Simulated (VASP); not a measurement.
# ThPb3 (P1) in VASP: electric field gradients with r2SCAN

Aim: the electric field gradients of ThPb3 with r2SCAN.

All numbers are computed with VASP 6.6.1; they aren't measurements. Logs are shortened: lines on timing, memory, paths and dates and some standing lists are left out, and cuts for length are marked.

### 1 The cell of the first run

The typed cell holds 4 atoms: a = 4.855 Å, b = 4.855 Å, c = 4.855 Å, α = 90.00°, β = 90.00°, γ = 90.00°.

### 2 Electric field gradients, r2SCAN (atoms moved at random)

Input file POSCAR:

```
ThPb3
1.0
    4.8550000000      0.0000000000      0.0000000000
    0.0000000000      4.8550000000      0.0000000000
    0.0000000000      0.0000000000      4.8550000000
Th Pb
1 3
Direct
   -0.0196010000     -0.0097600000      0.0175140000
    0.4856280000      0.5163610000     -0.0070680000
    0.4860200000      0.0118550000      0.5076350000
   -0.0107770000      0.4937130000      0.4823290000
```

Input file INCAR.step1:

```
PREC = Accurate
ENCUT = 520
ISMEAR = 0
SIGMA = 0.15
LREAL = F
LASPH = T
NELM = 100
NBANDS = 35
GGA = PE
ALGO = Normal
EDIFF = 1E-4
LWAVE = T
LCHARG = F
```

Input file INCAR.step2:

```
PREC = Accurate
ENCUT = 520
EDIFF = 1E-8
ISMEAR = 0
SIGMA = 0.15
LREAL = F
LASPH = T
NELM = 100
ALGO = Normal
ISIF = 2
LWAVE = F
LCHARG = F
METAGGA = R2SCAN
LMIXTAU = T
LEFG = T
NBANDS = 35
ISTART = 1
```

Input file KPOINTS:

```
regular mesh
0
Gamma
  4 4 4
```

Potentials or basis: VASP PAW PBE potentials, release 64 (Th, Pb_d).

Command:

```
> cat potpaw_PBE.64/Th/POTCAR potpaw_PBE.64/Pb_d/POTCAR > POTCAR
> cp INCAR.step1 INCAR
> mpirun -np 1 vasp_std > vasp.out
> cp INCAR.step2 INCAR
> mpirun -np 1 vasp_std > vasp.out
```

OUTCAR:

```text
PREC = Accurate
   ENCUT = 520
   EDIFF = 1E-8
   ISMEAR = 0
   LREAL = F
   LASPH = T
   NELM = 100
   ISIF = 2
   METAGGA = R2SCAN
   ISTART = 1

 ion  position               nearest neighbor table
   1  0.980  0.990  0.018-   4 3.30   4 3.33   2 3.33   2 3.37   3 3.38   3 3.42   3 3.45   3 3.49
                             2 3.51   2 3.54   4 3.54   4 3.57
   2  0.486  0.516  0.993-   1 3.33   1 3.37   3 3.37   4 3.39   3 3.40   4 3.41   4 3.46   3 3.47
                             4 3.48   3 3.50   1 3.51   1 3.54
   3  0.486  0.012  0.508-   4 3.36   2 3.37   1 3.38   4 3.38   2 3.40   1 3.42   1 3.45   2 3.47
                             4 3.49   1 3.49   2 3.50   4 3.51
   4  0.989  0.494  0.482-   1 3.30   1 3.33   3 3.36   3 3.38   2 3.39   2 3.41   2 3.46   2 3.48
                             3 3.49   3 3.51   1 3.54   1 3.57

  LATTYP: Found a simple cubic cell.
 ALAT       =     4.8550000000

  Lattice vectors:

 A1 = (   4.8550000000,   0.0000000000,   0.0000000000)
 A2 = (   0.0000000000,   4.8550000000,   0.0000000000)
 A3 = (   0.0000000000,   0.0000000000,   4.8550000000)

Analysis of symmetry for initial positions (statically):
=====================================================================
 Subroutine PRICEL returns:
 Original cell was already a primitive cell.

 Routine SETGRP: Setting up the symmetry group for a
 simple cubic supercell.

 Subroutine GETGRP returns: Found  1 space group operations
 (whereof  1 operations were pure point group operations)
 out of a pool of 48 trial point group operations.

The static configuration has the point symmetry C_1 .

Analysis of symmetry for dynamics (positions and initial velocities):
=====================================================================
 Subroutine PRICEL returns:
 Original cell was already a primitive cell.

 Routine SETGRP: Setting up the symmetry group for a
 simple cubic supercell.

 Subroutine GETGRP returns: Found  1 space group operations
 (whereof  1 operations were pure point group operations)
 out of a pool of 48 trial point group operations.

The dynamic configuration has the point symmetry C_1 .

 Subroutine INISYM returns: Found  1 space group operations
 (whereof  1 operations are pure point group operations),
 and found     1 'primitive' translations

----------------------------------------------------------------------------------------

                                     Primitive cell

  volume of cell :     114.4373

  direct lattice vectors                    reciprocal lattice vectors
     4.855000000  0.000000000  0.000000000     0.205973223  0.000000000  0.000000000
     0.000000000  4.855000000  0.000000000     0.000000000  0.205973223  0.000000000
     0.000000000  0.000000000  4.855000000     0.000000000  0.000000000  0.205973223

  length of vectors
     4.855000000  4.855000000  4.855000000     0.205973223  0.205973223  0.205973223

  position of ions in fractional coordinates (direct lattice)
     0.980399000  0.990240000  0.017514000
     0.485628000  0.516361000  0.992932000
     0.486020000  0.011855000  0.507635000
     0.989223000  0.493713000  0.482329000

  ion indices of the primitive-cell ions
   primitive index   ion index
                 1           1
                 2           2
                 3           3
                 4           4

----------------------------------------------------------------------------------------

 KPOINTS: regular mesh

Automatic generation of k-mesh.
 Grid dimensions read from file:
 generate k-points for:    4    4    4

 Generating k-lattice:

  Cartesian coordinates                     Fractional coordinates (reciprocal lattice)
     0.051493306  0.000000000  0.000000000     0.250000000  0.000000000  0.000000000
[... 45 lines left out ...]
   dimension x,y,z NGXF=    72 NGYF=   72 NGZF=   72
   ions per type =               1   3
   NGX,Y,Z   is equivalent  to a cutoff of  12.33, 12.33, 12.33 a.u.
   NGXF,Y,Z  is equivalent  to a cutoff of  24.65, 24.65, 24.65 a.u.
 SYSTEM =  unknown system
   PREC   = accura    normal or accurate (medium, high low for compatibility)
   ISTART =      1    job   : 0-new  1-cont  2-samecut
   ICHARG =      0    charge: 1-file 2-atom 10-const
   ISPIN  =      1    spin polarized calculation?
   LNONCOLLINEAR =      F non collinear calculations
   LSORBIT =      F    spin-orbit coupling
   LASPH  =      T    aspherical Exc in radial PAW
   ENCUT  =  520.0 eV  38.22 Ry    6.18 a.u.   9.03  9.03  9.03*2*pi/ulx,y,z
   NELM   =    100;   NELMIN=  2; NELMDL=  0     # of ELM steps
   EDIFF  = 0.1E-07   stopping-criterion for ELM
   LREAL  =      F    real-space projection
   EDIFFG = 0.1E-06   stopping-criterion for IOM
   NSW    =      0    number of steps for IOM
   IBRION =     -1    ionic relax: 0-MD 1-quasi-New 2-CG
   NFREE  =      0    steps in history (QN), initial steepest desc. (CG)
   ISIF   =      2    stress and relaxation
   ISYM   =      2    0-nonsym 1-usesym 2-fastsym
   POTIM  = 0.5000    time-step for ionic-motion
   TEBEG  =    0.0;   TEEND  =   0.0 temperature during run
   PSTRESS=    0.0 pullay stress
   NELECT =      54.0000    total number of electrons
   NUPDOWN=      -1.0000    fix difference up-down
   EMIN   =  10.00;   EMAX   =-10.00  energy-range for DOS
   EFERMI =   0.00;   METHOD = LEGACY
   ISMEAR =     0;   SIGMA  =   0.15  broadening in eV -4-tet -1-fermi 0-gaus
   EFERMI_NEDOS =   21; number of points for ismear=-14 and -15
   IALGO  =     38    algorithm
   IMIX   =      4    mixing-type and parameters
     AMIX     =   0.40;   BMIX     =  1.00
     AMIX_MAG =   1.60;   BMIX_MAG =  1.00
  volume/ion in A,a.u.               =      28.61       193.07
  Fermi-wavevector in a.u.,A,eV,Ry     =   1.274530  2.408513 22.101680  1.624428
  Thomas-Fermi vector in A             =   2.407293
   LORBIT       =      0    0 simple, 1 ext, 2 COOP (PROOUT), +10 PAW based schemes
   METAGGA = R2SCAN    functional components
   LHFCALC =     F    Hartree Fock is set to
   AEXX    =    0.0000 exact exchange contribution
   IVDW    =     0    specifies the selected vdW correction
   LEPSILON=     F    determine dielectric tensor
   LRPA    =     F    only Hartree local field effects (RPA)
 non-spin polarized calculation
 Gauss-broadening in eV      SIGMA  =   0.15
  energy-cutoff  :      520.00
  volume of cell :      114.44
 maximum number of plane-waves:      3112
   NGX = 19   NGY = 19   NGZ = 19

 number of electron      53.9999999 magnetization

 Free energy of the ion-electron system (eV)
  ---------------------------------------------------
  ext. energy  EPLUGINS =         0.00000000
  ---------------------------------------------------
  free energy    TOTEN  =      -243.45918612 eV

  energy without entropy =     -243.40387664  energy(sigma->0) =     -243.43153138

 E-fermi :   8.2803     XC(G=0): -11.5524

 val. band max:        8.2773480537   @ k =  -0.2500   0.2500   0.0000
 cond. band min:       8.2864332006   @ k =   0.5000   0.2500   0.2500
 fundamental gap:      0.0090851470
 Fermi energy:         8.2802941505

 k-point     1 :       0.0000    0.0000    0.0000
  band No.  band energies     occupation
      1     -33.0921      2.00000
      2     -10.5983      2.00000
      3     -10.5838      2.00000
      4     -10.5834      2.00000
      5      -9.3594      2.00000
      6      -9.3577      2.00000
[... 901 lines left out ...]
     34      10.6908      0.00000
     35      10.7115      0.00000

 [... further k-points ...]

------------------------ aborting loop because EDIFF is reached ----------------------------------------

  FORCE on cell =-STRESS in cart. coord.  units (eV):
  Direction    XX          YY          ZZ          XY          YZ          ZX
  --------------------------------------------------------------------------------------
  -------------------------------------------------------------------------------------
  Total        1.6519906      1.8302027      1.5678684      0.0584416     -0.0976543     -0.0235410
  in kB       23.1286583     25.6237136     21.9509079      0.8182106     -1.3672064     -0.3295859
  external PRESSURE =      23.5677599 kB  Pullay stress =       0.0000000 kB

 VOLUME and BASIS-vectors are now :
 -----------------------------------------------------------------------------
  energy-cutoff  :      520.00
  volume of cell :      114.44
      direct lattice vectors                 reciprocal lattice vectors
     4.855000000  0.000000000  0.000000000     0.205973223  0.000000000  0.000000000
     0.000000000  4.855000000  0.000000000     0.000000000  0.205973223  0.000000000
     0.000000000  0.000000000  4.855000000     0.000000000  0.000000000  0.205973223

 POSITION                                       TOTAL-FORCE (eV/Angst)
 -----------------------------------------------------------------------------------
      4.75984      4.80762      0.08503         0.125873      0.334371     -0.502074
      2.35772      2.50693      4.82068        -0.037806     -0.336262      0.027659
      2.35963      0.05756      2.46457        -0.034586     -0.107341     -0.012921
      4.80268      2.39698      2.34171        -0.053480      0.109232      0.487336
 -----------------------------------------------------------------------------------
    total drift:                                0.000102     -0.000231     -0.000173

  FREE ENERGIE OF THE ION-ELECTRON SYSTEM (eV)
  ---------------------------------------------------
  free  energy   TOTEN  =      -243.4591861184 eV

  energy  without entropy=     -243.4038766362  energy(sigma->0) =     -243.43153138

 Electric field gradients (V/A^2)
---------------------------------------------------------------------
 ion       V_xx      V_yy      V_zz      V_xy      V_xz      V_yz
---------------------------------------------------------------------
   1      -2.481    -1.862     4.343    -0.591     0.193    -0.164
   2    -272.662  -234.595   507.257    -3.561     0.187   -17.845
   3    -251.988   506.160  -254.172     3.920     2.801     3.437
   4     505.840  -282.103  -223.737     0.126    -5.218     4.142
---------------------------------------------------------------------

 Electric field gradients after diagonalization (V/A^2)
 (convention: |V_zz| > |V_xx| > |V_yy|)
----------------------------------------------------------------------
 ion       V_xx      V_yy      V_zz     asymmetry (V_yy - V_xx)/ V_zz
----------------------------------------------------------------------
   1      -2.840    -1.514     4.354       0.305
   2    -272.995  -234.691   507.686       0.075
   3    -256.087  -250.109   506.196       0.012
   4    -282.396  -223.481   505.877       0.116
----------------------------------------------------------------------

           NMR quadrupolar parameters

 Cq : quadrupolar parameter    Cq=e*Q*V_zz/h
 eta: asymmetry parameters     (V_yy - V_xx)/ V_zz
 Q  : nuclear electric quadrupole moment in mb (millibarn)
----------------------------------------------------------------------
 ion       Cq(MHz)       eta       Q (mb)
----------------------------------------------------------------------
   1       0.011       0.305       1.000
   2       1.228       0.075       1.000
   3       1.224       0.012       1.000
   4       1.223       0.116       1.000
----------------------------------------------------------------------
```

It took 11 min on 1 thread of AMD EPYC 9R45 (Zen 5), shared host; peak memory 0.27 GiB.

What came out:

| Property | Result |
| --- | --- |
| Free energy | -243.4592 eV |
| Pressure | 2.4 GPa |
| Largest force | 0.616 eV/Å |
| Band gap on the k mesh | zero (band 27 reaches 9.83 eV, above the bottom of band 28 at 8.05 eV) |

Forces in eV/Å, atoms in the order of the input:
```
Th   0.126  0.334 -0.502
Pb  -0.038 -0.336  0.028
Pb  -0.035 -0.107 -0.013
Pb  -0.053  0.109  0.487
```

Stress tensor (GPa, compression positive):
```
 2.31  0.08 -0.03
 0.08  2.56 -0.14
-0.03 -0.14  2.20
```

Electric field gradients, principal values (V/Å²):
| atom | least | middle | greatest (by size) |
| --- | --- | --- | --- |
| 1 Th | -1.514 | -2.840 | 4.354 |
| 2 Pb | -234.691 | -272.995 | 507.686 |
| 3 Pb | -250.109 | -256.087 | 506.196 |
| 4 Pb | -223.481 | -282.396 | 505.877 |

Caveat: the cell differs from its parent crystal (atoms moved at random); without QUAD_EFG the Cq values of the log hold for a quadrupole moment of 1 mb, not for the nuclei; the PAW data sets were made with another functional, which shifts forces and pressure a little; spin-orbit coupling is left out, which moves the levels of the heavy elements.
